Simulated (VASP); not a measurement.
TmBi: equation of state with PBE

TmBi:

```xyz
2
Lattice="0.0000 3.1200 3.1200 3.1200 0.0000 3.1200 3.1200 3.1200 0.0000" Properties=species:S:1:pos:R:3 pbc="T T T"
Bi    0.0000    0.0000    0.0000
Tm    3.1200    3.1200    3.1200
```

The cell comes from a database or a generator and needn't be the stable form of this composition.

```
Program             : VASP 6.6.1
Task                : equation of state
Functional          : PBE
Potentials or basis : VASP PAW PBE potentials, release 64 (Bi_d, Tm)
Cutoff              : 520 eV
k mesh              : 7 × 7 × 7
Occupations         : fermi-dirac, width 0.05 eV
Spin                : collinear spin, ferromagnetic start
Starting moments    : [0.0, 2.0] μB
```

```
Equilibrium volume : 32.73 Å³/atom (rough: see the caveat)
Bulk modulus       : 39 GPa (rough)
```

Energy against volume, from the lowest point:
| volume (Å³/atom) | energy (meV/atom) |
| --- | --- |
| 28.550 | 82.74 |
| 29.158 | 57.88 |
| 29.765 | 38.09 |
| 30.373 | 22.79 |
| 30.980 | 11.60 |
| 31.587 | 4.14 |
| 32.195 | 0.00 |

All runs of the series together: 23 min on 1 thread of Intel(R) Xeon(R) Platinum 8488C (Sapphire Rapids), on a shared host.

Caveat: the magnetic or orbital state may not be the lowest; the minimum lies near or beyond the end of the volumes run; without U or exact exchange the f levels are misplaced, which can shift volumes. The state reached can hang on the start; a lower one may exist.
